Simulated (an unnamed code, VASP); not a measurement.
## Be16C7 (V_C): VASP beside the unnamed code

Aim: how closely do two programs agree when they are given the same cell, functional and k mesh? The cell is taken from a series of runs on this material, whose earlier steps may have relaxed, scaled, displaced or heated it; both programs get it as it stands.

Main program and level: unnamed code; plane waves, with VASP 6.6.1 beside it; PBE0.

In doubt: a hybrid run on one k-point (step 3), which bears on gaps, levels and energies.

**1. Starting point**

The cell holds 23 atoms: 16 Be and 7 C. Its edges and angles: a = 6.121 Å, b = 6.121 Å, c = 6.121 Å, α = 60.0°, β = 60.0°, γ = 60.0°. It derives from Be2C (Be2C (Fm-3m)). Nearest the centre at fractional (0.494, 0.543, 0.481): Be14 at 1.89 Å, Be5 at 1.93 Å, Be9 at 1.95 Å, Be16 at 1.99 Å, Be1 at 2.05 Å, Be3 at 2.05 Å, Be8 at 2.18 Å, Be12 at 2.50 Å.

Structure file:

```xyz
23
Lattice="0.0000 4.3284 4.3284 4.3284 0.0000 4.3284 4.3284 4.3284 0.0000" Properties=species:S:1:pos:R:3 pbc="T T T"
Be    3.2799    3.2500    3.1085
Be    5.1162    5.0864    1.6483
Be    5.2043    5.9345    3.6575
Be    3.3579    3.1814    1.0167
Be    5.5989    2.9813    5.3913
Be    3.1175    1.2430    2.8906
Be    7.4147    5.1667    4.9932
Be    5.6324    3.2291    2.9637
Be    2.9418    5.3285    5.0787
Be    1.0691    3.5892    3.1372
Be    5.4257    7.3160    5.2021
Be    3.1008    5.5959    2.8716
Be    5.0522    1.4009    3.8198
Be    3.2847    3.0668    5.4437
Be    7.6904    7.6890    7.5730
Be    5.2310    5.2106    6.0206
C     4.4660    4.2500    0.2662
C     6.6169    6.6168    8.4731
C     2.4154    4.3105    6.3157
C     4.4203    2.2210    2.3533
C     0.1393    2.3454    2.3010
C     6.6016    4.2543    6.3005
C     2.4379    2.2079    4.2288
```

**2. VASP: single point, PBE0**

A single point takes one fixed geometry, so differences don't come from the geometry; what else differs is listed under the comparison.

Lines of VASP's logs that name or quote its potential files are left out.

The run reads the wave functions of an earlier VASP run, which isn't shown here.

The input, INCAR:

```
SYSTEM = Be16C7
PREC = Accurate
ENCUT = 520
EDIFF = 1E-06
NELM = 100
ISMEAR = 0
SIGMA = 0.01
LREAL = Auto
ALGO = Normal
LHFCALC = .TRUE.
AEXX = 0.25
GGA = PE
LASPH = .TRUE.
NBANDS = 53
PRECFOCK = Fast
LORBIT = 11
LWAVE = .FALSE.
LCHARG = .FALSE.
ISIF = 2
```

The input, POSCAR:

```
Be16C7
1.0
    0.0000000000      4.3283941192      4.3283941192
    4.3283941192      0.0000000000      4.3283941192
    4.3283941192      4.3283941192      0.0000000000
Be C
16 7
Direct
    0.3556191629      0.3625399975      0.3952323252
    0.1869609304      0.1938552831      0.9881570025
    0.5068560513      0.3381488842      0.8642121621
    0.0970530095      0.1378492331      0.6379460609
    0.3204181784      0.9251549961      0.3683637369
    0.1173787090      0.5504550759      0.1697852354
    0.3171126281      0.8364743533      0.8765663727
    0.0647367650      0.6199706163      0.6812952746
    0.8623641300      0.3109700319      0.3686834033
    0.6535056089      0.0712825272      0.1757133338
    0.8192931839      0.3825645279      0.8709382589
    0.6199431769      0.0434989522      0.6728930733
    0.0194632459      0.8630394112      0.3041844005
    0.6036604876      0.6540200698      0.1048614423
    0.8746398152      0.8749745565      0.9017683229
    0.6931168230      0.6978287373      0.5106937855
    0.0058028669      0.0556933998      0.9760938604
    0.9787545237      0.9787968051      0.5499308636
    0.9484725550      0.5106566219      0.0473842441
    0.0177856074      0.5259013665      0.4953422265
    0.5206472514      0.0109512302      0.0212241835
    0.4566579685      0.9989522753      0.5262220780
    0.4619403267      0.5150578510      0.0481656208
```

The input, KPOINTS:

```
Automatic mesh
0
Gamma
1 1 1
0 0 0
```

Potentials, in the order of the species: Be and C (PBE family, release 64).

Launch:

```sh
> export OMP_NUM_THREADS=3
> mpirun -np 1 vasp_gam
```

Numbers of over 12 decimals in the logs are rounded to 6 here.

Output:

```text
[banner, memory and clock lines left out]
running    1 mpi-ranks, on    1 nodes
 distrk:  each k-point on    1 cores,    1 groups
 distr:  one band on    1 cores,    1 groups
 Offloading initialized ...    1 GPUs detected
 POSCAR found type information on POSCAR BeC
 POSCAR found :  2 types and      23 ions
 LDA part: xc-table for (Slater+PW92), standard interpolation
 found WAVECAR, reading the header
 POSCAR, INCAR and KPOINTS ok, starting setup
 FFT: planning ... GRIDC
 FFT: planning ... GRID_SOFT
 FFT: planning ... GRID
 reading WAVECAR
 the WAVECAR file was read successfully
 initial charge from wavefunction
 entering main loop
       N       E                     dE             d eps       ncg     rms          rms(c)
DAV:   1    -0.135016492485E+03   -0.13502E+03   -0.13994E+00   116   0.645E+00    0.117E+00
DAV:   2    -0.135030760059E+03   -0.14268E-01   -0.42903E-02   132   0.818E-01    0.865E-01
DAV:   3    -0.135028994282E+03    0.17658E-02   -0.26068E-03   132   0.182E-01    0.499E-01
DAV:   4    -0.135028126712E+03    0.86757E-03   -0.46920E-04   124   0.920E-02    0.280E-01
DAV:   5    -0.135027826793E+03    0.29992E-03   -0.14161E-04   140   0.506E-02    0.159E-01
DAV:   6    -0.135027731986E+03    0.94807E-04   -0.39432E-05   119   0.266E-02    0.910E-02
DAV:   7    -0.135027701656E+03    0.30331E-04   -0.11087E-05   132   0.148E-02    0.513E-02
DAV:   8    -0.135027692447E+03    0.92089E-05   -0.38438E-06   116   0.897E-03    0.285E-02
DAV:   9    -0.135027690085E+03    0.23622E-05   -0.12117E-06    68   0.541E-03    0.161E-02
DAV:  10    -0.135027689729E+03    0.35549E-06   -0.62419E-07    68   0.394E-03
   1 F= -.13502769E+03 E0= -.13502769E+03  d E =-.122806E-29
```

From OUTCAR (step 2):

```text
ion  position               nearest neighbor table
   1  0.356  0.363  0.395-  20 1.71  23 1.75  22 1.82   6 2.03   4 2.09  10 2.24  14 2.34   8 2.36
                            12 2.36
   2  0.187  0.194  0.988-  17 1.74  19 1.83  21 1.83   3 2.18  13 2.25   7 2.26  11 2.26   8 2.33
                             9 2.35   5 2.35
   3  0.507  0.338  0.864-  21 1.71  23 1.77  10 2.06  11 2.08   2 2.18  12 2.27
   4  0.097  0.138  0.638-  17 1.71  22 1.80  18 1.84  20 1.96   7 2.03  11 2.08   1 2.09   5 2.10
                            15 2.11   9 2.24
   5  0.320  0.925  0.368-  18 1.75  21 1.79  22 1.86   4 2.10  10 2.17  13 2.29  14 2.32  16 2.35
                             2 2.35
   6  0.117  0.550  0.170-  19 1.70  20 1.72  23 1.78   1 2.03   7 2.14  13 2.15   9 2.16  15 2.25

  LATTYP: Found a face centered cubic cell.
 ALAT       =     8.6567882384

 Subroutine GETGRP returns: Found  1 space group operations
 (whereof  1 operations were pure point group operations)

The static configuration has the point symmetry C_1 .

 Found      1 irreducible k-points:

   k-points           NKPTS =      1   k-points in BZ     NKDIM =      1   number of bands    NBANDS=     53

   dimension x,y,z NGX =    48 NGY =   48 NGZ =   48
   dimension x,y,z NGXF=    96 NGYF=   96 NGZF=   96

   ENCUT  =  520.0 eV  38.22 Ry    6.18 a.u.  11.38 11.38 11.38*2*pi/ulx,y,z

   NELECT =      60.0000    total number of electrons

 k-points in reciprocal lattice and weights: Automatic mesh
   0.00000000  0.00000000  0.00000000       1.000

  exchange ACFDT corr.  =         0.00000000  see jH, gK, PRB 81, 115126

 average (electrostatic) potential at core
       1 -29.5634       2 -29.7222       3 -29.9426       4 -29.5079       5 -30.1078
       6 -29.7924       7 -29.6098       8 -29.8748       9 -30.3765      10 -29.7518
      11 -29.5812      12 -30.2806      13 -29.6082      14 -29.4464      15 -29.6378
      16 -30.1018      17 -41.2919      18 -41.6046      19 -41.4372      20 -41.8385
      21 -41.8198      22 -41.5997      23 -41.3736

 E-fermi :   6.2421

 k-point     1 :       0.0000    0.0000    0.0000
  band No.  band energies     occupation
    ...
     26       4.4234      2.00000
     27       4.5698      2.00000
     28       4.7925      2.00000
     29       5.2810      2.00000
     30       6.1623      2.00000
     31       9.2969      0.00000
     32       9.8012      0.00000
     33      11.6237      0.00000
     34      11.7716      0.00000
     35      12.1569      0.00000
    ...

  Total       15.2666702      6.9856053     19.6200860     -0.5398090      2.1856561     -5.0536979
  in kB      150.8149919     69.0087621    193.8211202     -5.3326157     21.5914607    -49.9240112
  external PRESSURE =     137.8816247 kB  Pullay stress =       0.0000000 kB

  energy-cutoff  :      520.00
  volume of cell :      162.18
      direct lattice vectors                 reciprocal lattice vectors
     0.000000000  4.328394119  4.328394119    -0.115516283  0.115516283  0.115516283
     4.328394119  0.000000000  4.328394119     0.115516283 -0.115516283  0.115516283
     4.328394119  4.328394119  0.000000000     0.115516283  0.115516283 -0.115516283

 POSITION                                       TOTAL-FORCE (eV/Angst)
 -----------------------------------------------------------------------------------
      3.27994      3.24998      3.10848        -0.017437     -0.078282     -0.029011
      5.11622      5.08637      1.64832        -0.003705     -0.027873     -0.057144
      5.20429      5.93452      3.65751         0.013064      0.023873     -0.049311
      3.35795      3.18137      1.01675         0.040143      0.004512      0.000473
      5.59886      2.98132      5.39133         0.049534      0.002135      0.014030
      3.11748      1.24296      2.89065        -0.012816     -0.000611      0.010622
      7.41472      5.16671      4.99318        -0.027492      0.004292      0.010474
      5.63239      3.22912      2.96368         0.018044     -0.045132     -0.001252
      2.94181      5.32846      5.07865        -0.033151      0.022444      0.036666
      1.06910      3.58919      3.13717         0.024454     -0.046318     -0.001744
      5.42565      7.31599      5.20211         0.008988      0.067225      0.030650
      3.10083      5.59590      2.87164        -0.035120      0.028521     -0.014162
      5.05220      1.40087      3.81982         0.003610      0.030595     -0.021049
      3.28474      3.06676      5.44374        -0.029102     -0.014429      0.028333
      7.69044      7.68899      7.57302         0.014332     -0.020253      0.006908
      5.23096      5.21057      6.02056         0.047854      0.015443     -0.001508
      4.46598      4.25004      0.26618        -0.037290      0.028222     -0.002368
      6.61694      6.61675      8.47305        -0.001684     -0.002967     -0.015584
      2.41542      4.31046      6.31569         0.009052     -0.016005     -0.006272
      4.42034      2.22102      2.35329         0.015839     -0.006544      0.030548
      0.13927      2.34543      2.30097        -0.002466     -0.018190      0.007320
      6.60156      4.25429      6.30045        -0.038541      0.024479      0.019830
      2.43785      2.20794      4.22883        -0.006111      0.024865      0.003550
 -----------------------------------------------------------------------------------
    total drift:                               -0.005294      0.008639      0.006328

  FREE ENERGIE OF THE ION-ELECTRON SYSTEM (eV)
  ---------------------------------------------------
  free  energy   TOTEN  =      -135.0276897293 eV

  energy  without entropy=     -135.0276897293  energy(sigma->0) =     -135.02768973

 total charge
# of ion       s       p       d       tot
------------------------------------------
    1        0.434   0.912   0.000   1.346
    2        0.405   0.876   0.000   1.280
    3        0.451   0.814   0.000   1.265
    4        0.422   0.970   0.000   1.392
    5        0.412   0.814   0.000   1.226
    6        0.440   0.968   0.000   1.407
    7        0.440   0.963   0.000   1.403
    8        0.421   0.882   0.000   1.304
    9        0.436   0.798   0.000   1.234
   10        0.406   0.920   0.000   1.326
   11        0.402   0.928   0.000   1.329
   12        0.396   0.812   0.000   1.208
   13        0.411   0.911   0.000   1.322
   14        0.419   0.909   0.000   1.328
   15        0.408   0.942   0.000   1.349
   16        0.450   0.839   0.000   1.288
   17        0.781   1.848   0.000   2.628
   18        0.811   1.797   0.000   2.608
   19        0.823   1.769   0.000   2.592
   20        0.791   1.816   0.000   2.606
   21        0.785   1.801   0.000   2.586
   22        0.820   1.779   0.000   2.599
   23        0.830   1.771   0.000   2.601
--------------------------------------------------
tot         12.394  26.836   0.000  39.230
```

The run ends at a pressure of 13.79 GPa, with forces up to 0.085 eV/Å.

(Part 1 of 2 ends here.)

[Lines on the potential files, build, host, timing and source positions are cut from VASP's logs without a mark.]

[Logs are printed without paths, hosts, clocks, repeated set-up lines and the standing remarks that a program may print on its own settings, such as how far it seeks lower states.]

[Hosts, paths, dates, database ids (printed as entryN), source tags and the programs' standing remarks are cut or masked in the printed files.]

[VASP runs that did not converge can be left out without a line of their own.]
